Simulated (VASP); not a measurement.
# AsRu (F-43m) in VASP: a series of runs

The runs below take AsRu through single point, with PBE.

Everything below comes from runs of VASP 6.6.1. Logs are shortened: lines on timing, memory, paths and dates and some standing lists are left out, and cuts for length are marked.

### Step 1. The cell of the first run

Symmetry: F-43m, No. 216, cubic system. Conventional cell: a = 5.471 Å, b = 5.471 Å, c = 5.471 Å, α = 90.00°, β = 90.00°, γ = 90.00°. Within 3.1 Å of As (site symmetry -43m) lie 4 Ru at 2.37 Å. Within 3.1 Å of Ru (site symmetry -43m) lie 4 As at 2.37 Å.

### Step 2. Single point, PBE

INCAR

```
SYSTEM = AsRu
PREC = Accurate
ENCUT = 500
EDIFF = 1E-6
ISMEAR = 0
SIGMA = 0.1
LREAL = .FALSE.
LASPH = .TRUE.
NELM = 120
ALGO = Normal
ISIF = 2
LWAVE = .FALSE.
LCHARG = .FALSE.
GGA = PE
NBANDS = 16
GGA_COMPAT = .FALSE.
```

KPOINTS

```
Automatic mesh
0
G
  18 18 18
  0 0 0
```

POSCAR

```
AsRu
1.0
    0.0000000000      2.7355508914      2.7355508914
    2.7355508914      0.0000000000      2.7355508914
    2.7355508914      2.7355508914      0.0000000000
As Ru
1 1
Direct
    0.2500000000      0.2500000000      0.2500000000
    0.0000000000      0.0000000000      0.0000000000
```

Potentials or basis: VASP PAW PBE potentials, release 64 (As, Ru_pv).

On the command line:

```bash
$ cat potpaw_PBE.64/As/POTCAR potpaw_PBE.64/Ru_pv/POTCAR > POTCAR
$ mpirun -np 1 vasp_std > vasp.out
```

OUTCAR:

```text
SYSTEM = AsRu
   PREC = Accurate
   ENCUT = 500
   EDIFF = 1E-6
   ISMEAR = 0
   LREAL = .FALSE.
   LASPH = .TRUE.
   NELM = 120
   ISIF = 2
   GGA = PE

 ion  position               nearest neighbor table
   1  0.250  0.250  0.250-   2 2.37   2 2.37   2 2.37   2 2.37
   2  0.000  0.000  0.000-   1 2.37   1 2.37   1 2.37   1 2.37

  LATTYP: Found a face centered cubic cell.
 ALAT       =     5.4711017828

  Lattice vectors:

 A1 = (   0.0000000000,   2.7355508914,   2.7355508914)
 A2 = (   2.7355508914,   0.0000000000,   2.7355508914)
 A3 = (   2.7355508914,   2.7355508914,   0.0000000000)

Analysis of symmetry for initial positions (statically):
=====================================================================
 Subroutine PRICEL returns:
 Original cell was already a primitive cell.

 Routine SETGRP: Setting up the symmetry group for a
 face centered cubic supercell.

 Subroutine GETGRP returns: Found 24 space group operations
 (whereof 24 operations were pure point group operations)
 out of a pool of 48 trial point group operations.

The static configuration has the point symmetry T_d .

Analysis of symmetry for dynamics (positions and initial velocities):
=====================================================================
 Subroutine PRICEL returns:
 Original cell was already a primitive cell.

 Routine SETGRP: Setting up the symmetry group for a
 face centered cubic supercell.

 Subroutine GETGRP returns: Found 24 space group operations
 (whereof 24 operations were pure point group operations)
 out of a pool of 48 trial point group operations.

The dynamic configuration has the point symmetry T_d .

 Subroutine INISYM returns: Found 24 space group operations
 (whereof 24 operations are pure point group operations),
 and found     1 'primitive' translations

----------------------------------------------------------------------------------------

                                     Primitive cell

  volume of cell :      40.9416

  direct lattice vectors                    reciprocal lattice vectors
     0.000000000  2.735550891  2.735550891    -0.182778541  0.182778541  0.182778541
     2.735550891  0.000000000  2.735550891     0.182778541 -0.182778541  0.182778541
     2.735550891  2.735550891  0.000000000     0.182778541  0.182778541 -0.182778541

  length of vectors
     3.868653171  3.868653171  3.868653171     0.316581719  0.316581719  0.316581719

  position of ions in fractional coordinates (direct lattice)
     0.250000000  0.250000000  0.250000000
     0.000000000  0.000000000  0.000000000

  ion indices of the primitive-cell ions
   primitive index   ion index
                 1           1
                 2           2

----------------------------------------------------------------------------------------

 KPOINTS: Automatic mesh

Automatic generation of k-mesh.
 Grid dimensions read from file:
 generate k-points for:   18   18   18

 Generating k-lattice:

  Cartesian coordinates                     Fractional coordinates (reciprocal lattice)
    -0.010154363  0.010154363  0.010154363     0.055555556  0.000000000  0.000000000
     0.010154363 -0.010154363  0.010154363     0.000000000  0.055555556  0.000000000
     0.010154363  0.010154363 -0.010154363     0.000000000  0.000000000  0.055555556

  Length of vectors
     0.017587873  0.017587873  0.017587873

  Shift w.r.t. Gamma in fractional coordinates (k-lattice)
     0.000000000  0.000000000  0.000000000

 Subroutine IBZKPT returns following result:
 ===========================================

 Found    195 irreducible k-points:

 Following reciprocal coordinates:
            Coordinates               Weight
  0.000000  0.000000  0.000000      1.000000
  0.055556  0.000000  0.000000      8.000000
  0.111111  0.000000  0.000000      8.000000
  0.166667  0.000000  0.000000      8.000000
  0.222222  0.000000  0.000000      8.000000
  0.277778  0.000000  0.000000      8.000000
[... 16 lines left out ...]
 -0.277778  0.055556  0.000000     24.000000
 -0.222222  0.055556  0.000000     24.000000
 [... further k-points ...]
   k-points           NKPTS =    195   k-points in BZ     NKDIM =    195   number of bands    NBANDS=     16
   number of dos      NEDOS =    301   number of ions     NIONS =      2
   total plane-waves  NPLWV =  21952
   dimension x,y,z NGX =    28 NGY =   28 NGZ =   28
   dimension x,y,z NGXF=    56 NGYF=   56 NGZF=   56
   ions per type =               1   1
   NGX,Y,Z   is equivalent  to a cutoff of  12.03, 12.03, 12.03 a.u.
   NGXF,Y,Z  is equivalent  to a cutoff of  24.06, 24.06, 24.06 a.u.
 SYSTEM =  AsRu
   PREC   = accura    normal or accurate (medium, high low for compatibility)
   ISTART =      0    job   : 0-new  1-cont  2-samecut
   ICHARG =      2    charge: 1-file 2-atom 10-const
   ISPIN  =      1    spin polarized calculation?
   LNONCOLLINEAR =      F non collinear calculations
   LSORBIT =      F    spin-orbit coupling
   LASPH  =      T    aspherical Exc in radial PAW
   ENCUT  =  500.0 eV  36.75 Ry    6.06 a.u.   7.05  7.05  7.05*2*pi/ulx,y,z
   NELM   =    120;   NELMIN=  2; NELMDL= -5     # of ELM steps
   EDIFF  = 0.1E-05   stopping-criterion for ELM
   LREAL  =      F    real-space projection
   EDIFFG = 0.1E-04   stopping-criterion for IOM
   NSW    =      0    number of steps for IOM
   IBRION =     -1    ionic relax: 0-MD 1-quasi-New 2-CG
   NFREE  =      0    steps in history (QN), initial steepest desc. (CG)
   ISIF   =      2    stress and relaxation
   ISYM   =      2    0-nonsym 1-usesym 2-fastsym
   POTIM  = 0.5000    time-step for ionic-motion
   TEBEG  =    0.0;   TEEND  =   0.0 temperature during run
   PSTRESS=    0.0 pullay stress
   NELECT =      19.0000    total number of electrons
   NUPDOWN=      -1.0000    fix difference up-down
   EMIN   =  10.00;   EMAX   =-10.00  energy-range for DOS
   EFERMI =   0.00;   METHOD = LEGACY
   ISMEAR =     0;   SIGMA  =   0.10  broadening in eV -4-tet -1-fermi 0-gaus
   EFERMI_NEDOS =   21; number of points for ismear=-14 and -15
   IALGO  =     38    algorithm
   IMIX   =      4    mixing-type and parameters
     AMIX     =   0.40;   BMIX     =  1.00
     AMIX_MAG =   1.60;   BMIX_MAG =  1.00
  volume/ion in A,a.u.               =      20.47       138.14
  Fermi-wavevector in a.u.,A,eV,Ry     =   1.267471  2.395172 21.857511  1.606482
  Thomas-Fermi vector in A             =   2.400617
   LORBIT       =      0    0 simple, 1 ext, 2 COOP (PROOUT), +10 PAW based schemes
   GGA     = PE    functional components
   LHFCALC =     F    Hartree Fock is set to
   AEXX    =    0.0000 exact exchange contribution
   IVDW    =     0    specifies the selected vdW correction
   LEPSILON=     F    determine dielectric tensor
   LRPA    =     F    only Hartree local field effects (RPA)
 non-spin polarized calculation
 Gauss-broadening in eV      SIGMA  =   0.10
  energy-cutoff  :      500.00
  volume of cell :       40.94
 maximum number of plane-waves:      1056
   NGX = 15   NGY = 15   NGZ = 15

 number of electron      19.0000001 magnetization

 Free energy of the ion-electron system (eV)
  ---------------------------------------------------
  ext. energy  EPLUGINS =         0.00000000
  ---------------------------------------------------
  free energy    TOTEN  =       -13.62036656 eV

  energy without entropy =      -13.61506353  energy(sigma->0) =      -13.61771505

 E-fermi :   5.8756     XC(G=0): -10.6184

 val. band max:        5.8743309771   @ k =  -0.2778   0.3889   0.1111
 cond. band min:       5.8873135663   @ k =  -0.2222   0.3889   0.1667
 fundamental gap:      0.0129825892
 Fermi energy:         5.8755982117

 k-point     1 :       0.0000    0.0000    0.0000
  band No.  band energies     occupation
      1     -36.2900      2.00000
      2     -36.2900      2.00000
      3     -36.2900      2.00000
      4      -6.2324      2.00000
      5       1.9020      2.00000
      6       1.9020      2.00000
[... 8 lines left out ...]
     15      14.3867      0.00000
     16      14.3867      0.00000

 k-point     2 :       0.0556    0.0000    0.0000
  band No.  band energies     occupation
      1     -36.2909      2.00000
      2     -36.2902      2.00000
      3     -36.2902      2.00000
      4      -6.2028      2.00000
      5       1.8697      2.00000
      6       1.9181      2.00000
[... 8 lines left out ...]
     15      14.4558      0.00000
     16      14.4558      0.00000

 k-point     3 :       0.1111    0.0000    0.0000
  band No.  band energies     occupation
      1     -36.2934      2.00000
      2     -36.2906      2.00000
      3     -36.2906      2.00000
      4      -6.1164      2.00000
      5       1.7826      2.00000
      6       1.9637      2.00000
[... 8 lines left out ...]
     15      14.6426      0.00000
     16      14.6426      0.00000

 k-point     4 :       0.1667    0.0000    0.0000
  band No.  band energies     occupation
      1     -36.2973      2.00000
      2     -36.2912      2.00000
      3     -36.2912      2.00000
      4      -5.9805      2.00000
      5       1.6650      2.00000
      6       2.0307      2.00000
[... 8 lines left out ...]
     15      14.8942      0.00000
     16      14.8942      0.00000
[... 324 lines left out ...]
 k-point    22 :      -0.3333    0.0556    0.0000
  band No.  band energies     occupation
      1     -36.3131      2.00000
      2     -36.2947      2.00000
      3     -36.2936      2.00000
      4      -5.3532      2.00000
      5       1.4093      2.00000
      6       2.2428      2.00000
[... 8 lines left out ...]
     15      15.4587      0.00000
     16      15.6593      0.00000

 k-point    23 :      -0.2778    0.0556    0.0000
  band No.  band energies     occupation
      1     -36.3087      2.00000
      2     -36.2940      2.00000
      3     -36.2928      2.00000
      4      -5.5326      2.00000
      5       1.4334      2.00000
      6       2.2027      2.00000
[... 8 lines left out ...]
     15      15.3554      0.00000
     16      15.3877      0.00000

 k-point    24 :      -0.2222    0.0556    0.0000
  band No.  band energies     occupation
      1     -36.3039      2.00000
      2     -36.2931      2.00000
      3     -36.2920      2.00000
      4      -5.7236      2.00000
      5       1.5027      2.00000
      6       2.1413      2.00000
[... 8 lines left out ...]
     15      15.1746      0.00000
     16      15.1823      0.00000

 [... further k-points ...]

------------------------ aborting loop because EDIFF is reached ----------------------------------------

  FORCE on cell =-STRESS in cart. coord.  units (eV):
  Direction    XX          YY          ZZ          XY          YZ          ZX
  --------------------------------------------------------------------------------------
  -------------------------------------------------------------------------------------
  Total        0.0514681      0.0514681      0.0514681     -0.0000000     -0.0000000      0.0000000
  in kB        2.0141135      2.0141135      2.0141135     -0.0000000     -0.0000000      0.0000000
  external PRESSURE =       2.0141135 kB  Pullay stress =       0.0000000 kB

 VOLUME and BASIS-vectors are now :
 -----------------------------------------------------------------------------
  energy-cutoff  :      500.00
  volume of cell :       40.94
      direct lattice vectors                 reciprocal lattice vectors
     0.000000000  2.735550891  2.735550891    -0.182778541  0.182778541  0.182778541
     2.735550891  0.000000000  2.735550891     0.182778541 -0.182778541  0.182778541
     2.735550891  2.735550891  0.000000000     0.182778541  0.182778541 -0.182778541

 POSITION                                       TOTAL-FORCE (eV/Angst)
 -----------------------------------------------------------------------------------
      1.36778      1.36778      1.36778         0.000000      0.000000      0.000000
      0.00000      0.00000      0.00000        -0.000000     -0.000000     -0.000000
 -----------------------------------------------------------------------------------
    total drift:                               -0.000000     -0.000000     -0.000000

  FREE ENERGIE OF THE ION-ELECTRON SYSTEM (eV)
  ---------------------------------------------------
  free  energy   TOTEN  =       -13.6203665627 eV

  energy  without entropy=      -13.6150635309  energy(sigma->0) =      -13.61771505
```

It took 90 s on 1 thread of Intel Xeon 8481C, shared host; peak memory 0.25 GiB.

Results:

| Item | Value |
| --- | --- |
| Free energy | -13.6204 eV |
| Pressure | 0.2 GPa |
| Band gap on the k mesh | zero (an odd number of electrons rules out a gap without spin polarisation) |

Caveat: an odd number of electrons without spin polarisation forces a metal; a magnetic or distorted state may lie lower.

(Continued in part 2 of 2.)
